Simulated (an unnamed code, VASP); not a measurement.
**SmS in two plane-wave programs**

Wanted: the spread between two codes on one cell, functional and k mesh.

Calculated with the unnamed code; plane waves, with VASP 6.6.1 beside it; zone-centre phonons at LDA, DFT+U.

In doubt: a part-filled 4f shell, where there is one, can sit in one of many states, so energies may not be the lowest and differences between runs may mislead; derivatives with an open 4f shell can jump between states, which bears on forces and vibrations.

## (1) Starting point

The structure is cubic, space group Fm-3m (No. 225). The conventional cell has a = 5.662 Å, b = 5.662 Å, c = 5.662 Å, α = 90.00°, β = 90.00°, γ = 90.00°. Nearest to Sm lie 6 S at 2.83 Å. Nearest to S lie 6 Sm at 2.83 Å. Farther neighbours and most contacts between anions are not listed.

## (2) VASP: zone-centre phonons, LDA, DFT+U

Second derivatives magnify differences that forces hide, and they need a tight electronic threshold.

Lines of VASP's logs that name or quote its potential files are left out.

INCAR

```
SYSTEM = SmS
PREC = Accurate
ENCUT = 450
EDIFF = 1E-08
NELM = 150
ISMEAR = 0
SIGMA = 0.05
LREAL = .FALSE.
ALGO = Normal
GGA = CA
NBANDS = 21
ISPIN = 2
MAGMOM = 5 0
LDAU = .TRUE.
LDAUTYPE = 2
LDAUL = 3 -1
LDAUU = 6 0
LDAUJ = 0 0
LDAUPRINT = 1
LASPH = .TRUE.
LMAXMIX = 6
AMIX = 0.2
BMIX = 1E-04
AMIX_MAG = 0.8
BMIX_MAG = 1E-04
LORBIT = 11
LWAVE = .FALSE.
LCHARG = .FALSE.
KPAR = 4
IBRION = 6
NFREE = 2
POTIM = 0.015
NSW = 1
ISIF = 2
```

POSCAR

```
SmS
1.0
    0.0000000000      2.8310008525      2.8310008525
    2.8310008525      0.0000000000      2.8310008525
    2.8310008525      2.8310008525      0.0000000000
Sm S
1 1
Direct
    0.5000000000      0.5000000000      0.5000000000
    0.0000000000      0.0000000000      0.0000000000
```

KPOINTS

```
Automatic mesh
0
Gamma
10 10 10
0 0 0
```

The projector-augmented-wave data sets are Sm and S (PBE family, release 64).

Launch:

```sh
mpirun -np 4 vasp_std
```

Numbers of over 12 decimals in the logs are rounded to 6 here.

Output:

```text
[banner, memory and clock lines left out]
running    4 mpi-ranks, on    1 nodes
 distrk:  each k-point on    1 cores,    4 groups
 distr:  one band on    1 cores,    1 groups

 POSCAR found type information on POSCAR SmS
 POSCAR found :  2 types and       2 ions
|                                                                             |
|               ----> ADVICE to this user running VASP <----                  |
|                                                                             |
|     You enforced a specific xc type in the INCAR file but a different       |
|     [... a line on the potential file left out ...]
|     I HOPE YOU KNOW WHAT YOU ARE DOING!                                     |
|                                                                             |

 LDA part: xc-table for (Slater(with rela. corr.)+CA(PZ))
 , standard interpolation
 POSCAR, INCAR and KPOINTS ok, starting setup
 FFT: planning ... GRIDC
 FFT: planning ... GRID_SOFT
 FFT: planning ... GRID
 WAVECAR not read
 entering main loop
       N       E                     dE             d eps       ncg     rms          rms(c)
DAV:   1     0.130322603152E+03    0.13032E+03   -0.71434E+03  5314   0.345E+03
DAV:   2     0.811603918379E+01   -0.12221E+03   -0.10961E+03  5131   0.347E+02
DAV:   3    -0.850504002434E+01   -0.16621E+02   -0.16219E+02  6497   0.104E+02
DAV:   4    -0.104601718775E+02   -0.19551E+01   -0.19042E+01  7237   0.253E+01
DAV:   5    -0.105660472851E+02   -0.10588E+00   -0.10556E+00  6478   0.649E+00    0.332E+01
DAV:   6    -0.155649557028E+02   -0.49989E+01   -0.94213E+00  6463   0.431E+01    0.261E+01
DAV:   7    -0.156120776884E+02   -0.47122E-01   -0.14436E+00  5133   0.228E+01    0.184E+01
DAV:   8    -0.168576043266E+02   -0.12455E+01   -0.47806E+00  7095   0.258E+01    0.121E+01
DAV:   9    -0.171525864608E+02   -0.29498E+00   -0.24289E-01  7135   0.810E+00    0.808E+00
DAV:  10    -0.173182512353E+02   -0.16566E+00   -0.32839E-02  6621   0.441E+00    0.430E+00
DAV:  11    -0.173683768806E+02   -0.50126E-01   -0.22061E-02  7116   0.239E+00    0.159E+00
DAV:  12    -0.173823372266E+02   -0.13960E-01   -0.10467E-02  6802   0.176E+00    0.549E-01
DAV:  13    -0.173835542718E+02   -0.12170E-02   -0.13427E-03  7151   0.380E-01    0.474E-01
DAV:  14    -0.173856058615E+02   -0.20516E-02   -0.29315E-04  6975   0.250E-01    0.260E-01
DAV:  15    -0.173861453872E+02   -0.53953E-03   -0.58612E-05  7153   0.896E-02    0.159E-01
DAV:  16    -0.173864432249E+02   -0.29784E-03   -0.92010E-05  6861   0.169E-01    0.112E-01
DAV:  17    -0.173864944898E+02   -0.51265E-04   -0.17426E-05  7207   0.454E-02    0.749E-02
DAV:  18    -0.173864970941E+02   -0.26043E-05   -0.12525E-06  7419   0.117E-02    0.555E-02
DAV:  19    -0.173864961043E+02    0.98978E-06   -0.23436E-07  7455   0.763E-03    0.341E-02
DAV:  20    -0.173865006548E+02   -0.45505E-05   -0.54005E-07  6594   0.128E-02    0.451E-03
DAV:  21    -0.173865006925E+02   -0.37669E-07   -0.43351E-08  6099   0.329E-03    0.131E-03
DAV:  22    -0.173865006894E+02    0.30859E-08   -0.13284E-08  4053   0.120E-03
   1 F= -.17386501E+02 E0= -.17386227E+02  d E =-.547776E-03  mag=     5.9701
[...]
2 F= -.17385913E+02 E0= -.17385642E+02  d E =-.541295E-03  mag=     5.9703
[...]
3 F= -.17385913E+02 E0= -.17385642E+02  d E =-.541272E-03  mag=     5.9703
[...]
4 F= -.17385914E+02 E0= -.17385643E+02  d E =-.541285E-03  mag=     5.9703
 Finite differences progress:
  Degree of freedom:   2/  2
  Displacement:        1/  2
  Total:               3/  4
 bond charge predicted
       N       E                     dE             d eps       ncg     rms          rms(c)
DAV:   1    -0.173813048860E+02    0.46092E-02   -0.62762E-01  8653   0.277E+00    0.258E-01
DAV:   2    -0.173862080307E+02   -0.49031E-02   -0.51613E-02 14922   0.192E+00    0.149E-01
DAV:   3    -0.173860680957E+02    0.13993E-03   -0.74371E-04 11812   0.136E-01    0.113E-01
DAV:   4    -0.173859152554E+02    0.15284E-03   -0.72487E-04 13080   0.145E-01    0.465E-02
DAV:   5    -0.173859181187E+02   -0.28633E-05   -0.12258E-04 12208   0.622E-02    0.398E-02
DAV:   6    -0.173859176890E+02    0.42972E-06   -0.17382E-05 16079   0.288E-02    0.258E-02
DAV:   7    -0.173859138834E+02    0.38056E-05   -0.10508E-05 13965   0.217E-02    0.841E-03
DAV:   8    -0.173859141214E+02   -0.23804E-06   -0.23337E-06 12544   0.889E-03    0.473E-03
DAV:   9    -0.173859140613E+02    0.60098E-07   -0.36063E-07 15138   0.389E-03    0.312E-03
DAV:  10    -0.173859140684E+02   -0.71273E-08   -0.91192E-08 12834   0.201E-03
   5 F= -.17385914E+02 E0= -.17385643E+02  d E =-.541274E-03  mag=     5.9703
 Finite differences progress:
  Degree of freedom:   2/  2
  Displacement:        2/  2
  Total:               4/  4
```

From OUTCAR (step 2):

```text
ion  position               nearest neighbor table
   1  0.500  0.500  0.500-   2 2.83   2 2.83   2 2.83   2 2.83   2 2.83   2 2.83
   2  0.000  0.000  0.000-   1 2.83   1 2.83   1 2.83   1 2.83   1 2.83   1 2.83

  LATTYP: Found a face centered cubic cell.
 ALAT       =     5.6620017050

 Subroutine GETGRP returns: Found 48 space group operations
 (whereof 48 operations were pure point group operations)

The static configuration has the point symmetry O_h .

 Found     47 irreducible k-points:

   k-points           NKPTS =     47   k-points in BZ     NKDIM =     47   number of bands    NBANDS=     21

   dimension x,y,z NGX =    28 NGY =   28 NGZ =   28
   dimension x,y,z NGXF=    56 NGYF=   56 NGZF=   56

   ENCUT  =  450.0 eV  33.07 Ry    5.75 a.u.   6.92  6.92  6.92*2*pi/ulx,y,z

   NELECT =      22.0000    total number of electrons

 k-points in reciprocal lattice and weights: Automatic mesh
   0.00000000  0.00000000  0.00000000       0.001
   0.10000000  0.00000000  0.00000000       0.008
   0.20000000  0.00000000  0.00000000       0.008
   0.30000000  0.00000000  0.00000000       0.008
   0.40000000  0.00000000  0.00000000       0.008
   0.50000000  0.00000000  0.00000000       0.004
   0.10000000  0.10000000  0.00000000       0.006
   0.20000000  0.10000000  0.00000000       0.024
   0.30000000  0.10000000  0.00000000       0.024
[...]
-0.30000000  0.40000000  0.20000000       0.024
  -0.30000000  0.50000000  0.20000000       0.012

atom =   1  type =  1  l = 3

 onsite density matrix

spin component  1

  0.9471  0.0000 -0.0133 -0.0000  0.0000 -0.0000 -0.0000
  0.0000  0.0007  0.0000  0.0000  0.0000  0.0000 -0.0000
 -0.0133  0.0000  0.9540 -0.0000 -0.0000 -0.0000 -0.0000
 -0.0000  0.0000 -0.0000  0.9368 -0.0000  0.0000 -0.0000
  0.0000  0.0000 -0.0000 -0.0000  0.9540  0.0000  0.0133
 -0.0000  0.0000 -0.0000  0.0000  0.0000  0.9642 -0.0000
 -0.0000 -0.0000 -0.0000 -0.0000  0.0133 -0.0000  0.9471

spin component  2

  0.0032 -0.0000  0.0015  0.0000 -0.0000 -0.0000  0.0000
 -0.0000  0.0001  0.0000 -0.0000 -0.0000  0.0000  0.0000
  0.0015  0.0000  0.0024  0.0000 -0.0000  0.0000  0.0000
  0.0000 -0.0000  0.0000  0.0044  0.0000 -0.0000 -0.0000
 -0.0000 -0.0000 -0.0000  0.0000  0.0024 -0.0000 -0.0015
 -0.0000  0.0000  0.0000 -0.0000 -0.0000  0.0013  0.0000
  0.0000  0.0000  0.0000 -0.0000 -0.0015  0.0000  0.0032

 occupancies and eigenvectors

  o =  0.0001  v =  0.0000  0.0000  0.0000  0.0000  0.0000  0.0000  0.0000 -0.0000 -1.0000  0.0000 -0.0000  0.0000 -0.0000  0.0000      0.0000  0.0000  0.0000  0.0000  0.0000  0.0000  0.0000  0.0000  0.0000  0.0000  0.0000  0.0000  0.0000  0.0000
  o =  0.0007  v = -0.0000  1.0000  0.0000 -0.0000 -0.0000 -0.0000  0.0000  0.0000  0.0000  0.0000  0.0000  0.0000  0.0000  0.0000      0.0000  0.0000  0.0000  0.0000  0.0000  0.0000  0.0000  0.0000  0.0000  0.0000  0.0000  0.0000  0.0000  0.0000
  o =  0.0013  v =  0.0000  0.0000  0.0000  0.0000  0.0000  0.0000  0.0000 -0.0000  0.0000  0.0000  0.0000  0.7906  0.0000  0.6124      0.0000  0.0000  0.0000  0.0000  0.0000  0.0000  0.0000  0.0000  0.0000  0.0000  0.0000  0.0000  0.0000  0.0000
[...]
8       2.0098      1.00000
      9       3.7410      1.00000
     10       3.7411      1.00000
     11       3.7411      1.00000
     12       4.8217      0.00000
     13       4.8217      0.00000
     14       4.8218      0.00000
     15       6.0248      0.00000
     16       6.0263      0.00000
    ...

 k-point     2 :       0.1000    0.0000    0.0000
  band No.  band energies     occupation
    ...
      8       1.8809      1.00000
      9       3.7154      1.00000
     10       3.7155      1.00000
     11       3.7417      1.00000
     12       4.5427      0.79668
     13       4.6046      0.17900
     14       4.6057      0.17099
     15       6.1628      0.00000
     16       6.2686      0.00000
     17       6.2688      0.00000
    ...

 k-point     3 :       0.2000    0.0000    0.0000
  band No.  band energies     occupation
    ...
     10       3.6604      1.00000
     11       3.7433      1.00000
     12       4.2272      1.00000
     13       4.3128      1.00000
     14       4.3130      1.00000
     15       6.3965      0.00000
     16       6.8735      0.00000
     17       6.8735      0.00000
     18       8.7023      0.00000
     19       8.8511      0.00000
    ...

 k-point     4 :       0.3000    0.0000    0.0000
  band No.  band energies     occupation
    ...
     10       3.6082      1.00000
     11       3.7454      1.00000
     12       4.0569      1.00000
     13       4.1393      1.00000
     14       4.1394      1.00000
     15       6.8478      0.00000
     16       7.7535      0.00000
     17       7.7536      0.00000
     18       9.3908      0.00000
     19       9.7789      0.00000
    ...

 k-point     5 :       0.4000    0.0000    0.0000
  band No.  band energies     occupation
    ...
     10       3.5744      1.00000
     11       3.7471      1.00000
     12       3.9837      1.00000
     13       4.0572      1.00000
     14       4.0573      1.00000
     15       7.5799      0.00000
     16       8.7595      0.00000
     17       8.7596      0.00000
     18       9.4010      0.00000
     19       9.8785      0.00000
    ...

 k-point     6 :       0.5000    0.0000    0.0000
  band No.  band energies     occupation
    ...
     10       3.5631      1.00000
     11       3.7478      1.00000
     12       3.9647      1.00000
     13       4.0334      1.00000
     14       4.0335      1.00000
     15       8.3045      0.00000
     16       8.9213      0.00000
     17       9.3377      0.00000
     18       9.3381      0.00000
     19       9.7250      0.00000
    ...

 spin component 2
 k-point     1 :       0.0000    0.0000    0.0000
  band No.  band energies     occupation
    ...
      4     -11.6787      1.00000
      5      -8.6185      1.00000
      6       2.6249      1.00000
      7       2.6249      1.00000
      8       2.6252      1.00000
      9       6.5656      0.00000
     10       6.5664      0.00000
     11       6.5664      0.00000
     12       7.3368      0.00000
     13       7.8114      0.00000
    ...

  Total        1.4402330      1.4323983      1.4323983      0.0000000      0.0000000     -0.0000000
  in kB       50.8502799     50.5736591     50.5736591      0.0000000      0.0000000     -0.0000000
  external PRESSURE =      50.6658660 kB  Pullay stress =       0.0000000 kB

  energy-cutoff  :      450.00
  volume of cell :       45.38
      direct lattice vectors                 reciprocal lattice vectors
     0.000000000  2.831000852  2.831000852    -0.176615984  0.176615984  0.176615984
     2.831000852  0.000000000  2.831000852     0.176615984 -0.176615984  0.176615984
     2.831000852  2.831000852  0.000000000     0.176615984  0.176615984 -0.176615984

 POSITION                                       TOTAL-FORCE (eV/Angst)
 -----------------------------------------------------------------------------------
      2.83100      2.83100      2.83100        -0.078151      0.000000      0.000000
     -0.01500      0.00000      0.00000         0.078151      0.000000      0.000000
 -----------------------------------------------------------------------------------
    total drift:                               -0.000079      0.000000      0.000000

  FREE ENERGIE OF THE ION-ELECTRON SYSTEM (eV)
  ---------------------------------------------------
  free  energy   TOTEN  =       -17.3859140684 eV

  energy  without entropy=      -17.3853727942  energy(sigma->0) =      -17.38564343

 Eigenvectors and eigenvalues of the dynamical matrix
 ----------------------------------------------------

   1 f  =    6.943701 THz    43.628559 2PiTHz  231.616929 cm-1    28.716826 meV
             X         Y         Z           dx          dy          dz
      2.831001  2.831001  2.831001     0.418941    0.000000   -0.000000
      0.000000  0.000000  0.000000    -0.908014    0.000000   -0.000000

   2 f  =    6.943701 THz    43.628559 2PiTHz  231.616929 cm-1    28.716826 meV
             X         Y         Z           dx          dy          dz
      2.831001  2.831001  2.831001     0.000000    0.418941   -0.000000
      0.000000  0.000000  0.000000     0.000000   -0.908014   -0.000000

   3 f  =    6.943701 THz    43.628559 2PiTHz  231.616929 cm-1    28.716826 meV
             X         Y         Z           dx          dy          dz
      2.831001  2.831001  2.831001     0.000000    0.000000   -0.418941
      0.000000  0.000000  0.000000     0.000000    0.000000    0.908014

   4 f/i=    0.002411 THz     0.015146 2PiTHz    0.080407 cm-1     0.009969 meV
             X         Y         Z           dx          dy          dz
      2.831001  2.831001  2.831001    -0.235828   -0.318768   -0.816861
      0.000000  0.000000  0.000000    -0.108806   -0.147073   -0.376884

   5 f/i=    0.002411 THz     0.015146 2PiTHz    0.080407 cm-1     0.009969 meV
             X         Y         Z           dx          dy          dz
      2.831001  2.831001  2.831001     0.252757   -0.834696    0.252757
      0.000000  0.000000  0.000000     0.116617   -0.385113    0.116617

   6 f/i=    0.002411 THz     0.015146 2PiTHz    0.080407 cm-1     0.009969 meV
             X         Y         Z           dx          dy          dz
      2.831001  2.831001  2.831001     0.839636    0.161738   -0.305518
      0.000000  0.000000  0.000000     0.387392    0.074623   -0.140961

 ELASTIC MODULI CONTR FROM IONIC RELAXATION (kBar)
 Direction    XX          YY          ZZ          XY          YZ          ZX
 --------------------------------------------------------------------------------
 XX           0.0000      0.0000      0.0000      0.0000      0.0000      0.0000
 YY           0.0000      0.0000      0.0000      0.0000      0.0000      0.0000
 ZZ           0.0000      0.0000      0.0000      0.0000      0.0000      0.0000
 XY           0.0000      0.0000      0.0000      0.0000      0.0000      0.0000
 YZ           0.0000      0.0000      0.0000      0.0000      0.0000      0.0000
 ZX           0.0000      0.0000      0.0000      0.0000      0.0000      0.0000
 --------------------------------------------------------------------------------

 total charge
# of ion       s       p       d       f       tot
--------------------------------------------------
    1        2.021   5.659   0.381   5.712  13.773
    2        1.314   2.450   0.000   0.000   3.764
--------------------------------------------------
tot          3.336   8.109   0.381   5.712  17.537

 magnetization (x)
# of ion       s       p       d       f       tot
--------------------------------------------------
    1       -0.011  -0.069   0.076   5.679   5.675
    2       -0.008  -0.062   0.000   0.000  -0.070
--------------------------------------------------
tot         -0.019  -0.131   0.076   5.679   5.605

[... 5 further parts left out ...]
```

The cell holds one magnetic atom, so no antiferromagnetic order fits into it. The last energy, forces, stress and levels in OUTCAR belong to the last displaced cell, not to the cell of POSCAR. DFT+U on an f shell has many metastable occupations, and no search among them was made. The PAW data sets were made with PBE, a small mismatch for LDA.

(Part 1 of 2 ends here.)

[Lines on the potential files, build, host, timing and source positions are cut from VASP's logs without a mark.]

[Logs are printed without paths, hosts, clocks, repeated set-up lines and the standing remarks that a program may print on its own settings, such as how far it seeks lower states.]

[Hosts, paths, dates, database ids (printed as entryN), source tags and the programs' standing remarks are cut or masked in the printed files.]
